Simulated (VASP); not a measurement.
# K2PbS2O8 (R-3m) in VASP: single point with r2SCAN

Aim: the single point of K2PbS2O8 with r2SCAN.

All numbers are computed with VASP 6.6.1; they aren't measurements. Logs are shortened: lines on timing, memory, paths and dates and some standing lists are left out, and cuts for length are marked.

### Step 1. The cell of the first run

Symmetry: R-3m, No. 166, trigonal system. Conventional cell: a = 5.495 Å, b = 5.495 Å, c = 20.835 Å, α = 90.00°, β = 90.00°, γ = 120.00°. Within 3.6 Å of K (site symmetry 3m) lie 10 O at 2.70 to 2.87 Å and 3 S at 3.43 Å and 3 K at 3.50 Å. Within 3.5 Å of Pb (site symmetry -3m) lie 12 O at 2.63 to 3.17 Å and 6 S at 3.48 Å. Within 2.0 Å of S (site symmetry 3m) lie 4 O at 1.47 to 1.49 Å. O (site symmetry 3m) has 1 S at 1.47 Å within 2.0 Å. O (site symmetry m) has 1 S at 1.49 Å within 2.0 Å.

### Step 2. Single point, r2SCAN

Input file POSCAR:

```
K2PbS2O8
1.0
    2.7474474981      1.5862395510      6.9450033869
   -2.7474474981      1.5862395510      6.9450033869
    0.0000000000     -3.1724791069      6.9450033857
K Pb S O
2 1 2 8
Direct
    0.7981313070      0.7981313070      0.7981313070
    0.2018686930      0.2018686930      0.2018686930
    0.0000000000      0.0000000000      0.0000000000
    0.4022300540      0.4022300540      0.4022300540
    0.5977699460      0.5977699460      0.5977699460
    0.3314520585      0.3314520585      0.3314520585
    0.6685479415      0.6685479415      0.6685479415
    0.7209085455      0.2793917743      0.2793917743
    0.2793917743      0.7209085455      0.2793917743
    0.2793917743      0.2793917743      0.7209085455
    0.7206082257      0.7206082257      0.2790914545
    0.7206082257      0.2790914545      0.7206082257
    0.2790914545      0.7206082257      0.7206082257
```

Input file INCAR.step1:

```
SYSTEM = K2PbS2O8
  ALGO = Normal
  EDIFF = 1E-4
  ENCUT = 520
  GGA = PE
  ISMEAR = -1
  LASPH = .TRUE.
  LCHARG = .FALSE.
  LREAL = .FALSE.
  LWAVE = .TRUE.
  NBANDS = 58
  NELM = 100
  PREC = Accurate
  SIGMA = 0.02
```

Input file INCAR.step2:

```
SYSTEM = K2PbS2O8
  ALGO = Normal
  EDIFF = 1E-6
  ENCUT = 520
  ISIF = 2
  ISMEAR = -1
  ISTART = 1
  LASPH = .TRUE.
  LCHARG = .FALSE.
  LMIXTAU = .TRUE.
  LREAL = .FALSE.
  LWAVE = .FALSE.
  METAGGA = R2SCAN
  NBANDS = 58
  NELM = 100
  PREC = Accurate
  SIGMA = 0.02
```

Input file KPOINTS:

```
k-points
0
G
  4 4 4
  0 0 0
```

Potentials or basis: VASP PAW PBE potentials, release 64 (K_sv, Pb_d, S, O).

On the command line:

```console
$ cat potpaw_PBE.64/K_sv/POTCAR potpaw_PBE.64/Pb_d/POTCAR potpaw_PBE.64/S/POTCAR potpaw_PBE.64/O/POTCAR > POTCAR
$ cp INCAR.step1 INCAR
$ mpirun -np 1 vasp_std > vasp.out
$ cp INCAR.step2 INCAR
$ mpirun -np 1 vasp_std > vasp.out
```

OUTCAR:

```text
SYSTEM = K2PbS2O8
   EDIFF = 1E-6
   ENCUT = 520
   ISIF = 2
   ISMEAR = -1
   ISTART = 1
   LASPH = .TRUE.
   LREAL = .FALSE.
   METAGGA = R2SCAN
   NELM = 100
   PREC = Accurate

 ion  position               nearest neighbor table
   1  0.798  0.798  0.798-   7 2.70  10 2.87  10 2.87   8 2.87   9 2.87   9 2.87   8 2.87  11 2.87
                            12 2.87  13 2.87   2 3.50   2 3.50   2 3.50
   2  0.202  0.202  0.202-   6 2.70  11 2.87  11 2.87  13 2.87  12 2.87  13 2.87  12 2.87  10 2.87
                             9 2.87   8 2.87   1 3.50   1 3.50   1 3.50
   3  0.000  0.000  0.000-   8 2.63   9 2.63  12 2.63  13 2.63  10 2.63  11 2.63
   4  0.402  0.402  0.402-   6 1.47   8 1.49   9 1.49  10 1.49
   5  0.598  0.598  0.598-   7 1.47  12 1.49  13 1.49  11 1.49
   6  0.331  0.331  0.331-   4 1.47   2 2.70
   7  0.669  0.669  0.669-   5 1.47   1 2.70
   8  0.721  0.279  0.279-   4 1.49   3 2.63   1 2.87   1 2.87   2 2.87
   9  0.279  0.721  0.279-   4 1.49   3 2.63   1 2.87   1 2.87   2 2.87
  10  0.279  0.279  0.721-   4 1.49   3 2.63   1 2.87   1 2.87   2 2.87
  11  0.721  0.721  0.279-   5 1.49   3 2.63   2 2.87   2 2.87   1 2.87
  12  0.721  0.279  0.721-   5 1.49   3 2.63   2 2.87   2 2.87   1 2.87
  13  0.279  0.721  0.721-   5 1.49   3 2.63   2 2.87   2 2.87   1 2.87

  LATTYP: Found a trigonal (rhomboedric) cell.
 ALAT       =     7.6352927719
 COS(alpha) =     0.7410371829

  Lattice vectors:

 A1 = (   2.7474474981,   1.5862395510,   6.9450033869)
 A2 = (  -2.7474474981,   1.5862395510,   6.9450033869)
 A3 = (   0.0000000000,  -3.1724791069,   6.9450033857)

Analysis of symmetry for initial positions (statically):
=====================================================================
 Subroutine PRICEL returns:
 Original cell was already a primitive cell.

 Routine SETGRP: Setting up the symmetry group for a
 trigonal (rhombohedral) supercell.

 Subroutine GETGRP returns: Found 12 space group operations
 (whereof 12 operations were pure point group operations)
 out of a pool of 12 trial point group operations.

The static configuration has the point symmetry D_3d.

Analysis of symmetry for dynamics (positions and initial velocities):
=====================================================================
 Subroutine PRICEL returns:
 Original cell was already a primitive cell.

 Routine SETGRP: Setting up the symmetry group for a
 trigonal (rhombohedral) supercell.

 Subroutine GETGRP returns: Found 12 space group operations
 (whereof 12 operations were pure point group operations)
 out of a pool of 12 trial point group operations.

The dynamic configuration has the point symmetry D_3d.

 Subroutine INISYM returns: Found 12 space group operations
 (whereof 12 operations are pure point group operations),
 and found     1 'primitive' translations

----------------------------------------------------------------------------------------

                                     Primitive cell

  volume of cell :     181.6025

  direct lattice vectors                    reciprocal lattice vectors
     2.747447498  1.586239551  6.945003387     0.181987099  0.105070301  0.047996137
    -2.747447498  1.586239551  6.945003387    -0.181987099  0.105070301  0.047996137
     0.000000000 -3.172479107  6.945003386     0.000000000 -0.210140601  0.047996137

  length of vectors
     7.635292772  7.635292772  7.635292772     0.215552085  0.215552085  0.215552085

  position of ions in fractional coordinates (direct lattice)
     0.798131307  0.798131307  0.798131307
     0.201868693  0.201868693  0.201868693
     0.000000000  0.000000000  0.000000000
     0.402230054  0.402230054  0.402230054
     0.597769946  0.597769946  0.597769946
     0.331452058  0.331452058  0.331452058
     0.668547942  0.668547942  0.668547942
     0.720908546  0.279391774  0.279391774
     0.279391774  0.720908546  0.279391774
     0.279391774  0.279391774  0.720908546
     0.720608226  0.720608226  0.279091454
     0.720608226  0.279091454  0.720608226
     0.279091454  0.720608226  0.720608226

  ion indices of the primitive-cell ions
   primitive index   ion index
                 1           1
                 2           2
                 3           3
                 4           4
                 5           5
                 6           6
                 7           7
                 8           8
                 9           9
                10          10
                11          11
                12          12
                13          13

----------------------------------------------------------------------------------------

 KPOINTS: k-points

Automatic generation of k-mesh.
 Grid dimensions read from file:
 generate k-points for:    4    4    4

 Generating k-lattice:

  Cartesian coordinates                     Fractional coordinates (reciprocal lattice)
     0.045496775  0.026267575  0.011999034     0.250000000  0.000000000  0.000000000
    -0.045496775  0.026267575  0.011999034     0.000000000  0.250000000  0.000000000
     0.000000000 -0.052535150  0.011999034     0.000000000  0.000000000  0.250000000

  Length of vectors
     0.053888021  0.053888021  0.053888021

  Shift w.r.t. Gamma in fractional coordinates (k-lattice)
     0.000000000  0.000000000  0.000000000

 Subroutine IBZKPT returns following result:
 ===========================================

 Found     13 irreducible k-points:

 Following reciprocal coordinates:
            Coordinates               Weight
  0.000000  0.000000  0.000000      1.000000
  0.250000 -0.000000 -0.000000      6.000000
  0.500000 -0.000000 -0.000000      3.000000
  0.250000  0.250000 -0.000000      6.000000
  0.500000  0.250000  0.000000     12.000000
 -0.250000  0.250000  0.000000      6.000000
  0.500000  0.500000 -0.000000      3.000000
  0.250000  0.250000  0.250000      2.000000
  0.500000  0.250000  0.250000      6.000000
 -0.250000  0.250000  0.250000      6.000000
  0.500000  0.500000  0.250000      6.000000
 -0.250000  0.500000  0.250000      6.000000
  0.500000  0.500000  0.500000      1.000000
   k-points           NKPTS =     13   k-points in BZ     NKDIM =     13   number of bands    NBANDS=     58
   number of dos      NEDOS =    301   number of ions     NIONS =     13
   total plane-waves  NPLWV = 216000
   dimension x,y,z NGX =    60 NGY =   60 NGZ =   60
   dimension x,y,z NGXF=   120 NGYF=  120 NGZF=  120
   ions per type =               2   1   2   8
   NGX,Y,Z   is equivalent  to a cutoff of  13.06, 13.06, 13.06 a.u.
   NGXF,Y,Z  is equivalent  to a cutoff of  26.13, 26.13, 26.13 a.u.
 SYSTEM =  K2PbS2O8
   PREC   = accura    normal or accurate (medium, high low for compatibility)
   ISTART =      1    job   : 0-new  1-cont  2-samecut
   ICHARG =      0    charge: 1-file 2-atom 10-const
   ISPIN  =      1    spin polarized calculation?
   LNONCOLLINEAR =      F non collinear calculations
   LSORBIT =      F    spin-orbit coupling
   LASPH  =      T    aspherical Exc in radial PAW
   ENCUT  =  520.0 eV  38.22 Ry    6.18 a.u.  14.20 14.20 14.20*2*pi/ulx,y,z
   NELM   =    100;   NELMIN=  2; NELMDL=  0     # of ELM steps
   EDIFF  = 0.1E-05   stopping-criterion for ELM
   LREAL  =      F    real-space projection
   EDIFFG = 0.1E-04   stopping-criterion for IOM
   NSW    =      0    number of steps for IOM
   IBRION =     -1    ionic relax: 0-MD 1-quasi-New 2-CG
   NFREE  =      0    steps in history (QN), initial steepest desc. (CG)
   ISIF   =      2    stress and relaxation
   ISYM   =      2    0-nonsym 1-usesym 2-fastsym
   POTIM  = 0.5000    time-step for ionic-motion
   TEBEG  =    0.0;   TEEND  =   0.0 temperature during run
   PSTRESS=    0.0 pullay stress
   NELECT =      92.0000    total number of electrons
   NUPDOWN=      -1.0000    fix difference up-down
   EMIN   =  10.00;   EMAX   =-10.00  energy-range for DOS
   EFERMI =   0.00;   METHOD = LEGACY
   ISMEAR =    -1;   SIGMA  =   0.02  broadening in eV -4-tet -1-fermi 0-gaus
   EFERMI_NEDOS =   21; number of points for ismear=-14 and -15
   IALGO  =     38    algorithm
   IMIX   =      4    mixing-type and parameters
     AMIX     =   0.40;   BMIX     =  1.00
     AMIX_MAG =   1.60;   BMIX_MAG =  1.00
  volume/ion in A,a.u.               =      13.97        94.27
  Fermi-wavevector in a.u.,A,eV,Ry     =   1.305059  2.466204 23.173157  1.703179
  Thomas-Fermi vector in A             =   2.435953
   LORBIT       =      0    0 simple, 1 ext, 2 COOP (PROOUT), +10 PAW based schemes
   METAGGA = R2SCAN    functional components
   LHFCALC =     F    Hartree Fock is set to
   AEXX    =    0.0000 exact exchange contribution
   IVDW    =     0    specifies the selected vdW correction
   LEPSILON=     F    determine dielectric tensor
   LRPA    =     F    only Hartree local field effects (RPA)
 non-spin polarized calculation
  energy-cutoff  :      520.00
  volume of cell :      181.60
 maximum number of plane-waves:      4912
 NGX is ok and might be reduce to    60
   NGX = 29   NGY = 29   NGZ = 29

 number of electron      92.0000000 magnetization

 Free energy of the ion-electron system (eV)
  ---------------------------------------------------
  ext. energy  EPLUGINS =         0.00000000
  ---------------------------------------------------
  free energy    TOTEN  =      -156.39047885 eV

  energy without entropy =     -156.39047885  energy(sigma->0) =     -156.39047885

 E-fermi :   1.7725     XC(G=0): -10.3505

 val. band max:        1.3036842763   @ k =  -0.2500   0.5000   0.2500
 cond. band min:       6.4908257760   @ k =   0.5000  -0.0000  -0.0000
 fundamental gap:      5.1871414997
 Fermi energy:         1.7724643460

 k-point     1 :       0.0000    0.0000    0.0000
  band No.  band energies     occupation
      1     -27.1441      2.00000
      2     -27.0609      2.00000
      3     -22.7038      2.00000
      4     -22.5975      2.00000
      5     -18.3821      2.00000
      6     -18.3821      2.00000
[... 782 lines left out ...]
     57      11.5630      0.00000
     58      12.8017      0.00000

------------------------ aborting loop because EDIFF is reached ----------------------------------------

  FORCE on cell =-STRESS in cart. coord.  units (eV):
  Direction    XX          YY          ZZ          XY          YZ          ZX
  --------------------------------------------------------------------------------------
  -------------------------------------------------------------------------------------
  Total       -0.8780133     -0.8780133     -1.0735425      0.0000000      0.0000000      0.0000000
  in kB       -7.7462193     -7.7462193     -9.4712639      0.0000000      0.0000000      0.0000000
  external PRESSURE =      -8.3212342 kB  Pullay stress =       0.0000000 kB

 VOLUME and BASIS-vectors are now :
 -----------------------------------------------------------------------------
  energy-cutoff  :      520.00
  volume of cell :      181.60
      direct lattice vectors                 reciprocal lattice vectors
     2.747447498  1.586239551  6.945003387     0.181987099  0.105070301  0.047996137
    -2.747447498  1.586239551  6.945003387    -0.181987099  0.105070301  0.047996137
     0.000000000 -3.172479107  6.945003386     0.000000000 -0.210140601  0.047996137

 POSITION                                       TOTAL-FORCE (eV/Angst)
 -----------------------------------------------------------------------------------
      0.00000     -0.00000     16.62907         0.000000     -0.000000      0.012412
      0.00000     -0.00000      4.20594         0.000000      0.000000     -0.012412
      0.00000      0.00000      0.00000         0.000000      0.000000     -0.000000
      0.00000     -0.00000      8.38047         0.000000      0.000000     -0.009742
      0.00000     -0.00000     12.45454         0.000000     -0.000000      0.009742
      0.00000     -0.00000      6.90581         0.000000     -0.000000      0.215211
      0.00000     -0.00000     13.92920         0.000000      0.000000     -0.215211
      1.21304      0.70035      8.88747        -0.158305     -0.091398     -0.068367
     -1.21304      0.70035      8.88747         0.158305     -0.091398     -0.068367
      0.00000     -1.40070      8.88747         0.000000      0.182795     -0.068367
      0.00000      1.40070     11.94754         0.000000     -0.182795      0.068367
      1.21304     -0.70035     11.94754        -0.158305      0.091398      0.068367
     -1.21304     -0.70035     11.94754         0.158305      0.091398      0.068367
 -----------------------------------------------------------------------------------
    total drift:                               -0.000000      0.000000     -0.000000

  FREE ENERGIE OF THE ION-ELECTRON SYSTEM (eV)
  ---------------------------------------------------
  free  energy   TOTEN  =      -156.3904788503 eV

  energy  without entropy=     -156.3904788503  energy(sigma->0) =     -156.39047885
```

Wall time 38 min (1 thread of AMD EPYC 7R43 (Zen 3), shared host); peak memory 0.55 GiB.

What came out:

```
Free energy            : -156.3905 eV
Pressure               : -0.8 GPa
Largest force          : 0.215 eV/Å
Band gap on the k mesh : 5.19 eV (least direct gap 5.33 eV)
```

Forces on the atoms (eV/Å):
```
K    0.000  0.000  0.012
K    0.000  0.000 -0.012
Pb   0.000  0.000  0.000
S    0.000  0.000 -0.010
S    0.000  0.000  0.010
O    0.000  0.000  0.215
O    0.000  0.000 -0.215
O   -0.158 -0.091 -0.068
O    0.158 -0.091 -0.068
O    0.000  0.183 -0.068
O    0.000 -0.183  0.068
O   -0.158  0.091  0.068
O    0.158  0.091  0.068
```

Stress tensor (GPa, compression positive):
```
-0.77  0.00  0.00
 0.00 -0.77  0.00
 0.00  0.00 -0.95
```

Caveat: the PAW data sets were made with another functional, which shifts forces and pressure a little; spin-orbit coupling is left out, which moves the levels of the heavy elements. A k mesh can miss the band edges.
